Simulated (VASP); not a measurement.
# ZrTi2 (Cmmm) in VASP: single point with PBEsol

Aim: the single point of ZrTi2 with PBEsol.

All numbers are computed with VASP 6.6.1; they aren't measurements. Logs are shortened: lines on timing, memory, paths and dates and some standing lists are left out, and cuts for length are marked.

### 1 The cell of the first run

Symmetry: Cmmm, No. 65, orthorhombic system. The conventional cell has a = 4.724 Å, b = 8.183 Å, c = 3.003 Å, α = 90.00°, β = 90.00°, γ = 90.00°. Zr (site symmetry mmm) has 2 Zr at 3.00 Å and 12 Ti at 3.08 to 3.19 Å within 4.0 Å. Within 3.4 Å of Ti (site symmetry m2m) lie 5 Ti at 2.56 to 3.00 Å and 6 Zr at 3.08 to 3.19 Å.

### 2 Single point, PBEsol (shortest bond scaled by 0.94)

Contents of INCAR:

```
SYSTEM = ZrTi2
PREC     = Accurate       ! precision mode
ENCUT    = 520            ! plane-wave cutoff, eV
EDIFF    = 1E-6           ! SCF threshold, eV
ISMEAR   = -1             ! smearing method
SIGMA    = 0.05           ! smearing width, eV
LREAL    = .False.        ! projectors in reciprocal space
LASPH    = .True.         ! aspherical terms in the spheres
NELM     = 80             ! most SCF steps
ALGO     = Normal         ! electronic algorithm
ISIF     = 2              ! what is computed and relaxed
LWAVE    = .False.        ! write WAVECAR
LCHARG   = .False.        ! write CHGCAR
GGA      = PS             ! functional
NBANDS   = 25             ! bands
```

Contents of KPOINTS:

```
Automatic mesh
0
Gamma
  7 7 10
  0 0 0
```

Contents of POSCAR:

```
ZrTi2
1.0
    4.7244142807      0.0000000000      0.0000000000
   -2.3622071403      4.0914627851      0.0000000000
    0.0000000000      0.0000000000      3.0034453200
Zr Ti
1 2
Direct
    0.0000000000      0.0000000000      0.0000000000
    0.6566666667      0.3133333333      0.5000000000
    0.3433333333      0.6866666667      0.5000000000
```

Potentials or basis: VASP PAW PBE potentials, release 64 (Zr_sv, Ti_sv).

On the command line:

```console
cat potpaw_PBE.64/Zr_sv/POTCAR potpaw_PBE.64/Ti_sv/POTCAR > POTCAR
mpirun -np 1 vasp_std > vasp.out
```

OUTCAR:

```text
SYSTEM = ZrTi2
   PREC = Accurate
   ENCUT = 520
   EDIFF = 1E-6
   ISMEAR = -1
   LREAL = .False.
   LASPH = .True.
   NELM = 80
   ISIF = 2
   GGA = PS

 ion  position               nearest neighbor table
   1  0.000  0.000  0.000-   2 3.08   3 3.08   2 3.08   3 3.08   2 3.08   2 3.08   3 3.08   3 3.08
                             2 3.19   2 3.19   3 3.19   3 3.19
   2  0.657  0.313  0.500-   3 2.56   3 2.81   3 2.81   1 3.08   1 3.08   1 3.08   1 3.08   1 3.19
                             1 3.19
   3  0.343  0.687  0.500-   2 2.56   2 2.81   2 2.81   1 3.08   1 3.08   1 3.08   1 3.08   1 3.19
                             1 3.19

  LATTYP: Found a hexagonal cell.
 ALAT       =     4.7244142807
 C/A-ratio  =     0.6357286092

  Lattice vectors:

 A1 = (   4.7244142807,   0.0000000000,   0.0000000000)
 A2 = (  -2.3622071403,   4.0914627851,   0.0000000000)
 A3 = (   0.0000000000,   0.0000000000,   3.0034453200)

Analysis of symmetry for initial positions (statically):
=====================================================================
 Subroutine PRICEL returns:
 Original cell was already a primitive cell.

 Routine SETGRP: Setting up the symmetry group for a
 hexagonal supercell.

 Subroutine GETGRP returns: Found  8 space group operations
 (whereof  8 operations were pure point group operations)
 out of a pool of 24 trial point group operations.

The static configuration has the point symmetry D_2h.

Analysis of symmetry for dynamics (positions and initial velocities):
=====================================================================
 Subroutine PRICEL returns:
 Original cell was already a primitive cell.

 Routine SETGRP: Setting up the symmetry group for a
 hexagonal supercell.

 Subroutine GETGRP returns: Found  8 space group operations
 (whereof  8 operations were pure point group operations)
 out of a pool of 24 trial point group operations.

The dynamic configuration has the point symmetry D_2h.

 Subroutine INISYM returns: Found  8 space group operations
 (whereof  8 operations are pure point group operations),
 and found     1 'primitive' translations

----------------------------------------------------------------------------------------

                                     Primitive cell

  volume of cell :      58.0559

  direct lattice vectors                    reciprocal lattice vectors
     4.724414281  0.000000000  0.000000000     0.211666450  0.122205682  0.000000000
    -2.362207140  4.091462785  0.000000000     0.000000000  0.244411364  0.000000000
     0.000000000  0.000000000  3.003445320     0.000000000  0.000000000  0.332950959

  length of vectors
     4.724414281  4.724414281  3.003445320     0.244411364  0.244411364  0.332950959

  position of ions in fractional coordinates (direct lattice)
     0.000000000  0.000000000  0.000000000
     0.656666667  0.313333333  0.500000000
     0.343333333  0.686666667  0.500000000

  ion indices of the primitive-cell ions
   primitive index   ion index
                 1           1
                 2           2
                 3           3

----------------------------------------------------------------------------------------

 KPOINTS: Automatic mesh

Automatic generation of k-mesh.
 Grid dimensions read from file:
 generate k-points for:    7    7   10

 Generating k-lattice:

  Cartesian coordinates                     Fractional coordinates (reciprocal lattice)
     0.030238064  0.017457955  0.000000000     0.142857143  0.000000000  0.000000000
     0.000000000  0.034915909  0.000000000     0.000000000  0.142857143  0.000000000
     0.000000000  0.000000000  0.033295096     0.000000000  0.000000000  0.100000000

  Length of vectors
     0.034915909  0.034915909  0.033295096

  Shift w.r.t. Gamma in fractional coordinates (k-lattice)
     0.000000000  0.000000000  0.000000000

 Subroutine IBZKPT returns following result:
 ===========================================

 Found     96 irreducible k-points:

 Following reciprocal coordinates:
            Coordinates               Weight
  0.000000  0.000000  0.000000      1.000000
  0.142857  0.000000  0.000000      4.000000
  0.000000  0.142857  0.000000      2.000000
  0.285714  0.000000  0.000000      4.000000
  0.000000  0.285714  0.000000      2.000000
  0.428571  0.000000  0.000000      4.000000
[... 16 lines left out ...]
  0.000000  0.428571  0.100000      4.000000
  0.142857  0.142857  0.100000      8.000000
 [... further k-points ...]
   k-points           NKPTS =     96   k-points in BZ     NKDIM =     96   number of bands    NBANDS=     25
   number of dos      NEDOS =    301   number of ions     NIONS =      3
   total plane-waves  NPLWV =  31104
   dimension x,y,z NGX =    36 NGY =   36 NGZ =   24
   dimension x,y,z NGXF=    72 NGYF=   72 NGZF=   48
   ions per type =               1   2
   NGX,Y,Z   is equivalent  to a cutoff of  12.67, 12.67, 13.28 a.u.
   NGXF,Y,Z  is equivalent  to a cutoff of  25.34, 25.34, 26.57 a.u.
 SYSTEM =  ZrTi2
   PREC   = accura    normal or accurate (medium, high low for compatibility)
   ISTART =      0    job   : 0-new  1-cont  2-samecut
   ICHARG =      2    charge: 1-file 2-atom 10-const
   ISPIN  =      1    spin polarized calculation?
   LNONCOLLINEAR =      F non collinear calculations
   LSORBIT =      F    spin-orbit coupling
   LASPH  =      T    aspherical Exc in radial PAW
   ENCUT  =  520.0 eV  38.22 Ry    6.18 a.u.   8.78  8.78  5.58*2*pi/ulx,y,z
   NELM   =     80;   NELMIN=  2; NELMDL= -5     # of ELM steps
   EDIFF  = 0.1E-05   stopping-criterion for ELM
   LREAL  =      F    real-space projection
   EDIFFG = 0.1E-04   stopping-criterion for IOM
   NSW    =      0    number of steps for IOM
   IBRION =     -1    ionic relax: 0-MD 1-quasi-New 2-CG
   NFREE  =      0    steps in history (QN), initial steepest desc. (CG)
   ISIF   =      2    stress and relaxation
   ISYM   =      2    0-nonsym 1-usesym 2-fastsym
   POTIM  = 0.5000    time-step for ionic-motion
   TEBEG  =    0.0;   TEEND  =   0.0 temperature during run
   PSTRESS=    0.0 pullay stress
   NELECT =      36.0000    total number of electrons
   NUPDOWN=      -1.0000    fix difference up-down
   EMIN   =  10.00;   EMAX   =-10.00  energy-range for DOS
   EFERMI =   0.00;   METHOD = LEGACY
   ISMEAR =    -1;   SIGMA  =   0.05  broadening in eV -4-tet -1-fermi 0-gaus
   EFERMI_NEDOS =   21; number of points for ismear=-14 and -15
   IALGO  =     38    algorithm
   IMIX   =      4    mixing-type and parameters
     AMIX     =   0.40;   BMIX     =  1.00
     AMIX_MAG =   1.60;   BMIX_MAG =  1.00
  volume/ion in A,a.u.               =      19.35       130.59
  Fermi-wavevector in a.u.,A,eV,Ry     =   1.396026  2.638107 26.516246  1.948889
  Thomas-Fermi vector in A             =   2.519421
   LORBIT       =      0    0 simple, 1 ext, 2 COOP (PROOUT), +10 PAW based schemes
   GGA     = PS    functional components
   LHFCALC =     F    Hartree Fock is set to
   AEXX    =    0.0000 exact exchange contribution
   IVDW    =     0    specifies the selected vdW correction
   LEPSILON=     F    determine dielectric tensor
   LRPA    =     F    only Hartree local field effects (RPA)
 non-spin polarized calculation
  energy-cutoff  :      520.00
  volume of cell :       58.06
 maximum number of plane-waves:      1577
   NGX = 17   NGY = 17   NGZ = 11

 number of electron      35.9999994 magnetization

 Free energy of the ion-electron system (eV)
  ---------------------------------------------------
  ext. energy  EPLUGINS =         0.00000000
  ---------------------------------------------------
  free energy    TOTEN  =       -25.63246846 eV

  energy without entropy =      -25.60871152  energy(sigma->0) =      -25.62058999

 E-fermi :   8.3753     XC(G=0): -11.4492

 val. band max:        8.3700274743   @ k =   0.4286   0.1429   0.2000
 cond. band min:       8.3797789154   @ k =   0.2857   0.2857   0.2000
 fundamental gap:      0.0097514411
 Fermi energy:         8.3753470369

 k-point     1 :       0.0000    0.0000    0.0000
  band No.  band energies     occupation
      1     -48.1592      2.00000
      2     -48.0158      2.00000
      3     -40.0721      2.00000
      4     -24.7348      2.00000
      5     -24.5824      2.00000
      6     -24.3957      2.00000
[... 17 lines left out ...]
     24      10.0392      0.00000
     25      10.0612      0.00000

 k-point     2 :       0.1429    0.0000    0.0000
  band No.  band energies     occupation
      1     -48.1546      2.00000
      2     -48.0205      2.00000
      3     -40.0723      2.00000
      4     -24.7348      2.00000
      5     -24.5784      2.00000
      6     -24.3920      2.00000
[... 17 lines left out ...]
     24      10.0788      0.00000
     25      10.4057      0.00000

 k-point     3 :       0.0000    0.1429    0.0000
  band No.  band energies     occupation
      1     -48.1524      2.00000
      2     -48.0228      2.00000
      3     -40.0722      2.00000
      4     -24.7195      2.00000
      5     -24.6002      2.00000
      6     -24.3905      2.00000
[... 17 lines left out ...]
     24       9.9421      0.00000
     25      10.4792      0.00000

 k-point     4 :       0.2857    0.0000    0.0000
  band No.  band energies     occupation
      1     -48.1428      2.00000
      2     -48.0324      2.00000
      3     -40.0727      2.00000
      4     -24.7361      2.00000
      5     -24.5611      2.00000
      6     -24.3827      2.00000
[... 17 lines left out ...]
     24      10.5913      0.00000
     25      10.6982      0.00000
[... 477 lines left out ...]
 k-point    22 :       0.4286    0.0000    0.1000
  band No.  band energies     occupation
      1     -48.1283      2.00000
      2     -48.0416      2.00000
      3     -40.0637      2.00000
      4     -24.7344      2.00000
      5     -24.5321      2.00000
      6     -24.4003      2.00000
[... 17 lines left out ...]
     24      10.4042      0.00000
     25      11.0876      0.00000

 k-point    23 :       0.0000    0.4286    0.1000
  band No.  band energies     occupation
      1     -48.1045      2.00000
      2     -48.0658      2.00000
      3     -40.0634      2.00000
      4     -24.6521      2.00000
      5     -24.6366      2.00000
      6     -24.3817      2.00000
[... 17 lines left out ...]
     24      10.5610      0.00000
     25      11.0829      0.00000

 k-point    24 :       0.1429    0.1429    0.1000
  band No.  band energies     occupation
      1     -48.1393      2.00000
      2     -48.0306      2.00000
      3     -40.0632      2.00000
      4     -24.7078      2.00000
      5     -24.5979      2.00000
      6     -24.4090      2.00000
[... 17 lines left out ...]
     24      10.2384      0.00000
     25      10.8671      0.00000

 [... further k-points ...]

------------------------ aborting loop because EDIFF is reached ----------------------------------------

  FORCE on cell =-STRESS in cart. coord.  units (eV):
  Direction    XX          YY          ZZ          XY          YZ          ZX
  --------------------------------------------------------------------------------------
  -------------------------------------------------------------------------------------
  Total       -1.2535452     -1.6641397     -1.0873589     -0.0000000      0.0000000      0.0000000
  in kB      -34.5942777    -45.9255164    -30.0080097     -0.0000000      0.0000000      0.0000000
  external PRESSURE =     -36.8426013 kB  Pullay stress =       0.0000000 kB

 VOLUME and BASIS-vectors are now :
 -----------------------------------------------------------------------------
  energy-cutoff  :      520.00
  volume of cell :       58.06
      direct lattice vectors                 reciprocal lattice vectors
     4.724414281  0.000000000  0.000000000     0.211666450  0.122205682  0.000000000
    -2.362207140  4.091462785  0.000000000     0.000000000  0.244411364  0.000000000
     0.000000000  0.000000000  3.003445320     0.000000000  0.000000000  0.332950959

 POSITION                                       TOTAL-FORCE (eV/Angst)
 -----------------------------------------------------------------------------------
      0.00000      0.00000      0.00000         0.000000      0.000000      0.000000
      2.36221      1.28199      1.50172         0.000000      0.517365      0.000000
     -0.00000      2.80947      1.50172        -0.000000     -0.517365     -0.000000
 -----------------------------------------------------------------------------------
    total drift:                               -0.000000      0.000000     -0.000000

  FREE ENERGIE OF THE ION-ELECTRON SYSTEM (eV)
  ---------------------------------------------------
  free  energy   TOTEN  =       -25.6324684647 eV

  energy  without entropy=      -25.6087115169  energy(sigma->0) =      -25.62058999
```

Run time: 4.9 min. Hardware: 1 thread of Intel Xeon 8259CL, shared host; peak memory 0.24 GiB.

Results:

- Free energy: -25.6325 eV
- Pressure: -3.7 GPa
- Largest force: 0.517 eV/Å
- Band gap on the k mesh: zero (bands 18 and 19 overlap by 0.45 eV)

Forces in eV/Å, atoms in the order of the input:
```
Zr   0.000  0.000  0.000
Ti   0.000  0.517  0.000
Ti   0.000 -0.517  0.000
```

Levels at points of the mesh, in eV from the Fermi level:
```tsv
k point	band 15	band 16	band 17	band 18	band 19	band 20	band 21	band 22
(0.00, 0.00, 0.00)	-0.99	-0.85	-0.29	-0.26	-0.01	0.78	1.32	1.39
(0.00, 0.00, 0.50)	-2.05	-1.97	-1.95	-1.94	0.87	1.02	1.03	1.51
```

Caveat: the cell differs from its parent crystal (shortest bond scaled by 0.94); the cell stands under tension; the PAW data sets were made with another functional, which shifts forces and pressure a little.
